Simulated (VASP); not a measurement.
# A VASP study of ZrGe2Mo (optB88-vdW): structure first, properties next, part 3 of 4

Aim: relax ZrGe2Mo, then compute properties on the relaxed cell. The cell is invented: it takes the structure of a Materials Project entry for ZrMoC2 (space group 166 there), with some of its atoms replaced by other elements, volume scaled by an estimate. It may not be a known or stable phase.

VASP 6.6.1, plane waves and PAW; the level of theory is named at each step.

Still holding for the runs below: The k-mesh is coarse for a metal.

So far. Step 2 (Rough relaxation of the start cell): It ends with a largest force of 0.025 eV/Å and a pressure of 0.15 GPa. Step 3 (Full relaxation (optB88-vdW)): It ends with a largest force of 0.001 eV/Å and a pressure of -0.03 GPa. The relaxed cell has a = 3.738, c = 18.404 Å (conventional setting).

## (4) Single point with fields (optB88-vdW)

Level of this step: optB88-vdW; plane waves and PAW (Mo_sv, Zr_sv, Ge_d); invented cell (VASP).

A single point on the relaxed cell gives a clean self-consistent state, with density, ELF and potential written out.

The input, INCAR:

```
SYSTEM = ZrGe2Mo
PREC = Accurate
ENCUT = 410
EDIFF = 1E-06
NELM = 100
ISMEAR = 0
SIGMA = 0.05
LREAL = .FALSE.
ALGO = Normal
GGA = BO
AGGAC = 0
LUSE_VDW = .TRUE.
PARAM1 = 0.1833333333
PARAM2 = 0.22
LASPH = .TRUE.
NBANDS = 33
LORBIT = 11
LWAVE = .FALSE.
LCHARG = .TRUE.
ISIF = 2
LELF = .TRUE.
LVHAR = .TRUE.
```

The input, POSCAR:

```
ZrGe2Mo
1.0
    1.8689637306      1.0790463779      6.1345652921
   -1.8689637306      1.0790463779      6.1345652921
    0.0000000000     -2.1580938943      6.1345653043
Mo Zr Ge
1 1 2
Direct
    0.0000000000      0.0000000000      0.0000000000
    0.5000000000      0.5000000000      0.5000000000
    0.2563436781      0.2563436781      0.2563436781
    0.7436563219      0.7436563219      0.7436563219
```

The input, KPOINTS:

```
Automatic mesh
0
Gamma
7 7 7
0 0 0
```

PAW data sets: Mo_sv, Zr_sv and Ge_d (PBE family, release 64).

Started as:

```sh
mpirun -np 2 vasp_std
```

Log:

```text
[banner, memory and clock lines left out]
running    2 mpi-ranks, on    1 nodes
 distrk:  each k-point on    2 cores,    1 groups
 distr:  one band on    1 cores,    2 groups

 POSCAR found type information on POSCAR MoZrGe
 POSCAR found :  3 types and       4 ions
 [... a notice as in an earlier step ...]

 [... a notice as in an earlier step ...]

 LDA part: xc-table for (Slater+PW92), standard interpolation
|                                                                             |
|           W    W    AA    RRRRR   N    N  II  N    N   GGGG   !!!           |
|           W    W   A  A   R    R  NN   N  II  NN   N  G    G  !!!           |
|           W    W  A    A  R    R  N N  N  II  N N  N  G       !!!           |
|           W WW W  AAAAAA  RRRRR   N  N N  II  N  N N  G  GGG   !            |
|           WW  WW  A    A  R   R   N   NN  II  N   NN  G    G                |
|           W    W  A    A  R    R  N    N  II  N    N   GGGG   !!!           |
|                                                                             |
|     The number of bands has been changed from the values supplied in        |
|     The orbitals not found in the WAVECAR file will be initialized with     |
|     random numbers, which is usually adequate. For correlated               |
|     calculations, however, you should redo the groundstate calculation.     |
|     I found NBANDS = 33. Now, NBANDS = 34.                                  |
|                                                                             |

 POSCAR, INCAR and KPOINTS ok, starting setup
 FFT: planning ... GRIDC
 FFT: planning ... GRID_SOFT
 FFT: planning ... GRID
 WAVECAR not read
 entering main loop
       N       E                     dE             d eps       ncg     rms          rms(c)
DAV:   1     0.547487752516E+03    0.54749E+03   -0.23750E+04  3738   0.325E+03
DAV:   2     0.579199266526E+02   -0.48957E+03   -0.47710E+03  3056   0.721E+02
DAV:   3    -0.138688174131E+02   -0.71789E+02   -0.70529E+02  4034   0.186E+02
DAV:   4    -0.184261606732E+02   -0.45573E+01   -0.45103E+01  4334   0.444E+01
DAV:   5    -0.185944698470E+02   -0.16831E+00   -0.16809E+00  4456   0.727E+00    0.189E+01
DAV:   6    -0.169595197181E+02    0.16350E+01   -0.14749E+01  4040   0.364E+01    0.597E+00
DAV:   7    -0.171425453846E+02   -0.18303E+00   -0.13004E+01  3658   0.131E+01    0.642E+00
DAV:   8    -0.164802537947E+02    0.66229E+00   -0.35953E+00  3604   0.619E+00    0.241E+00
DAV:   9    -0.164784579943E+02    0.17958E-02   -0.15487E-01  3632   0.201E+00    0.621E-01
DAV:  10    -0.164796882452E+02   -0.12303E-02   -0.77066E-03  4052   0.516E-01    0.220E-01
DAV:  11    -0.164797757953E+02   -0.87550E-04   -0.16706E-03  4186   0.267E-01    0.680E-02
DAV:  12    -0.164797812935E+02   -0.54982E-05   -0.92943E-05  3746   0.805E-02    0.217E-02
DAV:  13    -0.164797824725E+02   -0.11790E-05   -0.16034E-05  4042   0.234E-02    0.481E-03
DAV:  14    -0.164797831328E+02   -0.66032E-06   -0.12970E-06  2070   0.105E-02
   1 F= -.16479783E+02 E0= -.16478949E+02  d E =-.166838E-02
```

The job ended after 4.8 min (2 MPI ranks of AMD EPYC 7R43, shared host; peak memory 1 GiB).

Parts of OUTCAR (step 4):

```text
  LATTYP: Found a trigonal (rhomboedric) cell.
 ALAT       =     6.5030960192
 COS(alpha) =     0.8348070832

The static configuration has the point symmetry D_3d.

 Found     44 irreducible k-points:

   k-points           NKPTS =     44   k-points in BZ     NKDIM =     44   number of bands    NBANDS=     34

   ENCUT  =  410.0 eV  30.13 Ry    5.49 a.u.  10.74 10.74 10.74*2*pi/ulx,y,z

   NELECT =      54.0000    total number of electrons

 E-fermi :   8.8792

 k-point     1 :       0.0000    0.0000    0.0000
  band No.  band energies     occupation
    ...
     24       7.8037      2.00000
     25       7.8037      2.00000
     26       7.9429      2.00000
     27       8.8164      1.92463
     28       8.8164      1.92463
     29      10.3098      0.00000
     30      10.3098      0.00000
     31      11.0632      0.00000
     32      11.1685      0.00000
     33      11.1685      0.00000
    ...

 k-point     2 :       0.1429    0.0000   -0.0000
  band No.  band energies     occupation
    ...
     24       7.2173      2.00000
     25       7.5965      2.00000
     26       7.7000      2.00000
     27       8.0768      2.00000
     28       8.8835      0.90408
     29       9.9685      0.00000
     30      10.0626      0.00000
     31      10.8424      0.00000
     32      11.1547      0.00000
     33      11.8887      0.00000
    ...

Total vdW correction in eV:      8.3356926

  Total       -0.0054958     -0.0054958     -0.0150769      0.0000000      0.0000000      0.0000000
  in kB       -0.1186214     -0.1186214     -0.3254219      0.0000000      0.0000000      0.0000000
  external PRESSURE =      -0.1875549 kB  Pullay stress =       0.0000000 kB

 POSITION                                       TOTAL-FORCE (eV/Angst)
 -----------------------------------------------------------------------------------
      0.00000      0.00000      0.00000         0.000000     -0.000000      0.000000
      0.00000     -0.00000      9.20185         0.000000     -0.000000     -0.000000
      0.00000     -0.00000      4.71767         0.000000      0.000000     -0.001364
      0.00000     -0.00000     13.68602         0.000000     -0.000000      0.001364
 -----------------------------------------------------------------------------------
    total drift:                                0.000000      0.000000     -0.000000

  FREE ENERGIE OF THE ION-ELECTRON SYSTEM (eV)
  ---------------------------------------------------
  free  energy   TOTEN  =       -16.4797831328 eV

  energy  without entropy=      -16.4781147555  energy(sigma->0) =      -16.47894894

Total vdW correction in eV:      8.3357117

[... 4 parts as in an earlier step ...]

[... 7 further parts left out ...]
```

This step gave:

```yaml
scf_cycles: 14
bands: 34
pressure: -0.01876 GPa
```

Valence electrons inside each PAW sphere by angular momentum. Sphere charges, by row:

```tsv
atom	s (e)	p (e)	d (e)	tot (e)
Mo1	2.255	6.125	4.007	12.39
Zr2	2.142	5.969	1.696	9.807
Ge3	1.154	1.388	10.04	12.58
Ge4	1.154	1.388	10.04	12.58
```

Electrostatic potential energy in the ac plane of the cell as run, not the conventional one, at fractional y = 0.000, with atoms of Mo within 0.2 Å of it. With pseudopotentials it is smooth inside the atoms' cores, unlike the true potential.

Ten even steps from '_' (-61 eV) to '@' (3 eV), each cell a mean:
```
____..++@@@@@@@@@@@@@@@@@@@@@@%%++..
..____--##@@@@@@@@@@@@@@@@@@@@@@%%++
++::..::++%%@@@@@@@@@@@@@@@@@@@@@@%%
@@**==--==##@@@@%%%%%%@@@@@@@@@@@@@@
@@@@%%****##@@@@%%####%%@@@@@@@@@@@@
@@@@@@@@%%%%@@@@@@##****%%@@@@@@@@@@
@@@@@@@@@@@@@@@@@@@@##++**%%@@@@@@@@
@@@@@@@@@@@@@@@@@@@@%%##**##%%@@@@@@
@@@@@@@@%%%%@@@@@@@@@@@@####%%@@@@@@
@@@@@@@@%%**##%%@@@@@@@@@@%%%%@@@@@@
@@@@@@@@%%##**##%%@@@@@@@@@@@@@@@@@@
@@@@@@@@@@%%****##@@@@@@@@@@@@@@@@@@
@@@@@@@@@@@@%%##**%%@@@@%%####%%@@@@
@@@@@@@@@@@@@@%%%%%%@@@@%%**==++##@@
%%@@@@@@@@@@@@@@@@@@@@@@@@**--::--++
++%%@@@@@@@@@@@@@@@@@@@@@@%%==..__..
..==%%@@@@@@@@@@@@@@@@@@@@@@**::____
__..++%%@@@@@@@@@@@@@@@@@@@@@@++..__
```
Columns run along a (6.5 Å; values clipped at the 3rd and 97th percentile), rows up along c (6.5 Å). Atoms in or near the plane, at fractional coordinates: Mo at (0.00, 0.00).

ELF in the ac plane of the cell as run, not the conventional one, at fractional y = 0.000, with atoms of Mo within 0.2 Å of it. It is the smooth field of the valence electrons, not physical close to the nuclei.

Ten even steps from '_' (0.15) to '@' (0.72), each cell a mean:
```
++**@@==..==++++==--::::::::..__==@@
@@%%@@%%::--**##****==::........__==
==%%@@@@++::++****##**==..____....__
..--**##++::--******##**==..____....
--::::----....++******##**==..__..::
==++==--..____--********##**==....::
==******++::..::++********##**==::::
--**##******==----++********##**==::
--++##********++====++********##**--
----**##**********==--++**********==
--::--**##********++--::--++****##++
--....==**##********==..__..--++**++
--..__..--**##********::__..::::--==
::::____..--**##******++..--++++::..
......____..==**##******----##@@%%==
==____..____..--**####**==::**@@@@@@
@@++__..::....::--++****++::--%%%%**
==@@==..::------------====--..==@@++
```
Columns run along a (6.5 Å), rows up along c (6.5 Å). Atoms in or near the plane, at fractional coordinates: Mo at (0.00, 0.00).

Valence density in the ac plane of the cell as run, not the conventional one, at fractional y = 0.000, with atoms of Mo within 0.2 Å of it. It is the smooth field of the valence electrons, not physical close to the nuclei.

Values in e/Å³, 10 rows by 16 columns, each cell a mean:
```
6.0 6.5 3.5 0.9 0.3 0.2 0.2 0.2 0.2 0.1 0.1 0.1 0.1 0.2 0.6 2.9
1.1 2.8 3.5 2.0 0.7 0.3 0.3 0.3 0.3 0.2 0.2 0.1 0.1 0.1 0.1 0.3
0.2 0.3 0.7 0.9 0.6 0.4 0.3 0.4 0.5 0.5 0.4 0.2 0.1 0.1 0.1 0.1
0.2 0.2 0.3 0.3 0.3 0.3 0.2 0.3 0.4 0.7 0.8 0.5 0.3 0.2 0.1 0.1
0.1 0.2 0.3 0.4 0.4 0.3 0.2 0.2 0.2 0.3 0.5 0.6 0.5 0.3 0.2 0.1
0.1 0.1 0.2 0.3 0.5 0.7 0.5 0.3 0.2 0.2 0.2 0.3 0.4 0.3 0.2 0.2
0.1 0.1 0.1 0.2 0.3 0.5 0.8 0.6 0.4 0.3 0.3 0.3 0.4 0.3 0.3 0.2
0.2 0.1 0.1 0.1 0.2 0.2 0.4 0.5 0.4 0.4 0.3 0.5 1.0 1.4 0.9 0.4
1.2 0.3 0.1 0.1 0.1 0.1 0.2 0.2 0.3 0.3 0.3 0.4 1.0 3.2 4.7 3.4
6.1 2.8 0.6 0.2 0.1 0.1 0.1 0.1 0.1 0.2 0.2 0.2 0.3 1.2 4.4 7.0
```
Columns run along a (6.5 Å), rows up along c (6.5 Å). Atoms in or near the plane, at fractional coordinates: Mo at (0.00, 0.00).

In this run the pressure is -0.02 GPa, small enough to go on.

## (5) Bands along the symmetry lines (optB88-vdW)

The mesh alone shows little of the dispersion and can miss band extrema, so KPOINTS_OPT adds a path through the symmetry points after the self-consistent cycle.

Edit INCAR of step 4 so:

```diff
@@ -15,8 +15,6 @@
 LASPH = .TRUE.
-NBANDS = 33
+NBANDS = 41
 LORBIT = 11
 LWAVE = .FALSE.
-LCHARG = .TRUE.
-ISIF = 2
-LELF = .TRUE.
-LVHAR = .TRUE.
+LCHARG = .FALSE.
+KPAR = 2
```

POSCAR is that of step 4.

KPOINTS is that of step 4.

The input, KPOINTS_OPT:

```
Line mode
16
Line-mode
Reciprocal
  0.00000000   0.00000000   0.00000000 GAMMA
  0.50000000   0.00000000   0.00000000 L

  0.50000000   0.00000000   0.00000000 L
  0.50000000   0.18729298  -0.18729298 B1

  0.81270702   0.50000000   0.18729298 B
  0.50000000   0.50000000   0.50000000 Z

  0.50000000   0.50000000   0.50000000 Z
  0.00000000   0.00000000   0.00000000 GAMMA

  0.00000000   0.00000000   0.00000000 GAMMA
  0.34364649   0.00000000  -0.34364649 X

  0.65635351   0.34364649   0.00000000 Q
  0.50000000   0.50000000   0.00000000 F

  0.50000000   0.50000000   0.00000000 F
  0.65635351   0.65635351   0.18729298 P1

  0.65635351   0.65635351   0.18729298 P1
  0.50000000   0.50000000   0.50000000 Z

  0.50000000   0.00000000   0.00000000 L
  0.81270702   0.34364649   0.34364649 P
```

Started as:

```sh
mpirun -np 2 vasp_std
```

Log:

```text
[... set-up lines as in an earlier step ...]
 entering main loop
       N       E                     dE             d eps       ncg     rms          rms(c)
DAV:   1     0.522720500970E+03    0.52272E+03   -0.22496E+04  4956   0.269E+03
DAV:   2     0.561410907121E+02   -0.46658E+03   -0.44445E+03  3632   0.672E+02
DAV:   3    -0.143216294209E+02   -0.70463E+02   -0.68891E+02  4776   0.156E+02
DAV:   4    -0.184614307067E+02   -0.41398E+01   -0.40853E+01  4917   0.379E+01
DAV:   5    -0.185949694971E+02   -0.13354E+00   -0.13342E+00  4982   0.625E+00    0.189E+01
DAV:   6    -0.169732584973E+02    0.16217E+01   -0.10180E+01  4439   0.301E+01    0.596E+00
DAV:   7    -0.171593430305E+02   -0.18608E+00   -0.10834E+01  4192   0.107E+01    0.644E+00
DAV:   8    -0.164839428125E+02    0.67540E+00   -0.31410E+00  4134   0.487E+00    0.232E+00
DAV:   9    -0.164790569953E+02    0.48858E-02   -0.87438E-02  4489   0.152E+00    0.523E-01
DAV:  10    -0.164796888539E+02   -0.63186E-03   -0.59280E-03  4668   0.453E-01    0.158E-01
DAV:  11    -0.164797724900E+02   -0.83636E-04   -0.90302E-04  5107   0.217E-01    0.616E-02
DAV:  12    -0.164797926694E+02   -0.20179E-04   -0.15846E-04  4369   0.809E-02    0.343E-02
DAV:  13    -0.164797829450E+02    0.97245E-05   -0.22265E-05  4593   0.363E-02    0.624E-03
DAV:  14    -0.164797831017E+02   -0.15677E-06   -0.23011E-06  3425   0.997E-03
   1 F= -.16479783E+02 E0= -.16478949E+02  d E =-.166840E-02
 Start KPOINTS_OPT (optional k-point list driver)
k-point batch [1-44\144]
       N       E                     dE             ncg
DAV:   1    -0.653676974689E+04   -0.61368E+05     5003
DAV:   2    -0.267526232995E+05   -0.20216E+05     3608
DAV:   3    -0.297180981122E+05   -0.29655E+04     4558
DAV:   4    -0.299100449500E+05   -0.19195E+03     5433
DAV:   5    -0.299151053705E+05   -0.50604E+01     4717
DAV:   6    -0.299152393256E+05   -0.13396E+00     4791
DAV:   7    -0.299152462243E+05   -0.68987E-02     4876
DAV:   8    -0.299152462883E+05   -0.63971E-04     4669
DAV:   9    -0.299152462895E+05   -0.12578E-05     2834
DAV:  10    -0.299152462897E+05   -0.16048E-06     2741
[...]
k-point batch [133-144\144]
       N       E                     dE             ncg
DAV:   1     0.395038586865E+05   -0.21179E+05     1355
DAV:   2     0.338872487876E+05   -0.56166E+04      992
DAV:   3     0.330321800701E+05   -0.85507E+03     1223
DAV:   4     0.329743416030E+05   -0.57838E+02     1320
DAV:   5     0.329716953757E+05   -0.26462E+01     1286
DAV:   6     0.329716075443E+05   -0.87831E-01     1239
DAV:   7     0.329716039959E+05   -0.35483E-02     1381
DAV:   8     0.329716039699E+05   -0.26005E-04     1176
DAV:   9     0.329716039694E+05   -0.51937E-06      813
```

Wall time 14 min (2 MPI ranks); peak memory 1.7 GiB; 29 min of CPU time.

Parts of OUTCAR (step 5):

```text
   k-points           NKPTS =     44   k-points in BZ     NKDIM =     44   number of bands    NBANDS=     41

   NELECT =      54.0000    total number of electrons

 E-fermi :   8.8793

 k-point     1 :       0.0000    0.0000    0.0000
  band No.  band energies     occupation
    ...
     24       7.8037      2.00000
     25       7.8037      2.00000
     26       7.9429      2.00000
     27       8.8164      1.92456
     28       8.8164      1.92456
     29      10.3099      0.00000
     30      10.3099      0.00000
     31      11.0632      0.00000
     32      11.1684      0.00000
     33      11.1684      0.00000
    ...

Total vdW correction in eV:      8.3356712

  Total       -0.0026556     -0.0026556     -0.0124443      0.0000000      0.0000000      0.0000000
  in kB       -0.0573180     -0.0573180     -0.2686000      0.0000000      0.0000000      0.0000000
  external PRESSURE =      -0.1277453 kB  Pullay stress =       0.0000000 kB

 POSITION                                       TOTAL-FORCE (eV/Angst)
 -----------------------------------------------------------------------------------
      0.00000      0.00000      0.00000         0.000000      0.000000      0.000000
      0.00000     -0.00000      9.20185         0.000000      0.000000      0.000000
      0.00000     -0.00000      4.71767         0.000000      0.000000     -0.001284
      0.00000     -0.00000     13.68602         0.000000     -0.000000      0.001284
 -----------------------------------------------------------------------------------
    total drift:                                0.000000      0.000000     -0.000000

  FREE ENERGIE OF THE ION-ELECTRON SYSTEM (eV)
  ---------------------------------------------------
  free  energy   TOTEN  =       -16.4797831017 eV

  energy  without entropy=      -16.4781147049  energy(sigma->0) =      -16.47894890

Total vdW correction in eV:      8.3357041

[... 7 parts as in an earlier step ...]

[... 9 further parts left out ...]
```

Spin-orbit coupling is off here; it would split degenerate levels.

Numbers from this step:

```
bands    : 41
pressure : -0.01277 GPa
```

Electronic bands along the path, in eV, zero at the Fermi level; # counts the bands kept:

```tsv
point	#6	#7	#8	#9	#10	#11	#12	#13
Γ	-1.08	-1.08	-0.94	-0.06	-0.06	1.43	1.43	2.18
0.53 of the way	-2.74	-1.94	-1.62	-0.64	0.12	0.84	1.31	1.77
L	-2.92	-2.56	-1.76	-0.29	0.15	0.51	0.82	2.50
0.47 of the way	-2.87	-2.72	-2.44	0.10	0.28	0.93	1.27	2.55
B1	-2.92	-2.47	-2.40	-0.17	0.52	0.58	1.67	1.98
jump to B	-2.92	-2.47	-2.40	-0.17	0.52	0.58	1.67	1.98
0.47 of the way	-2.56	-2.49	-1.56	-0.74	0.18	0.86	1.05	2.18
Z	-2.61	-1.38	-1.38	-0.76	-0.76	0.88	0.88	1.20
0.47 of the way	-1.54	-1.02	-1.02	-0.73	-0.73	1.13	1.13	1.51
Γ	-1.08	-1.08	-0.94	-0.06	-0.06	1.43	1.43	2.18
0.47 of the way	-2.63	-2.28	-1.99	-0.56	0.27	1.10	1.28	1.69
X	-2.91	-2.60	-2.35	-0.16	0.47	0.70	1.69	2.06
jump to Q	-2.91	-2.60	-2.35	-0.16	0.47	0.70	1.69	2.06
0.47 of the way	-3.01	-2.72	-1.41	-0.36	0.39	0.49	1.47	2.30
F	-3.10	-2.42	-0.08	-0.04	0.07	0.55	0.98	1.41
0.47 of the way	-3.09	-2.43	-0.22	-0.11	0.07	0.59	1.12	1.38
P1	-3.03	-2.45	-0.55	-0.27	0.07	0.68	1.30	1.48
0.47 of the way	-2.71	-2.08	-1.38	-0.72	0.16	0.82	0.93	2.10
Z	-2.61	-1.38	-1.38	-0.76	-0.76	0.88	0.88	1.20
jump to L	-2.92	-2.56	-1.76	-0.29	0.15	0.51	0.82	2.50
0.47 of the way	-2.77	-2.74	-1.39	-0.35	0.13	0.64	0.92	2.41
P	-3.03	-2.45	-0.55	-0.27	0.07	0.68	1.30	1.48
```

Of the projections kept (Mo, Zr, Ge), the largest for each band there; the rest of the weight can lie on other orbitals:

```tsv
point	#6	#7	#8	#9	#10	#11	#12	#13
Γ	Mo 0.80	Mo 0.80	Mo 0.62	Zr 0.55	Zr 0.55	Zr 0.78	Zr 0.78	Zr 0.53
L	Zr 0.48	Mo 0.69	Zr 0.51	Mo 0.79	Mo 0.99	Zr 0.75	Mo 0.91	Zr 0.99
B1	Ge 0.49	Mo 0.45	Ge 0.38	Mo 0.87	Mo 0.69	Mo 0.79	Zr 0.73	Zr 0.59
B	Ge 0.49	Mo 0.45	Ge 0.38	Mo 0.87	Mo 0.69	Mo 0.79	Zr 0.73	Zr 0.59
Z	Zr 0.51	Zr 0.65	Zr 0.65	Mo 0.95	Mo 0.95	Zr 0.93	Zr 0.93	Mo 0.63
Γ	Mo 0.80	Mo 0.80	Mo 0.62	Zr 0.55	Zr 0.55	Zr 0.78	Zr 0.78	Zr 0.53
```

There is no gap at this level.

[end of part 3 of 4]

[Lines on the potential files, build, host, timing and source positions are cut from VASP's logs without a mark.]

[Logs are printed without paths, hosts, clocks, repeated set-up lines and the standing remarks that a program may print on its own settings, such as how far it seeks lower states.]

[Hosts, paths, dates, database ids (printed as entryN), source tags and the programs' standing remarks are cut or masked in the printed files.]

[A measured line is paired with the nearest computed mode of its activity, which favours agreement.]

[In band tables of VASP the shares of atoms and orbitals are scaled to a sum of 1 inside the atoms' spheres.]
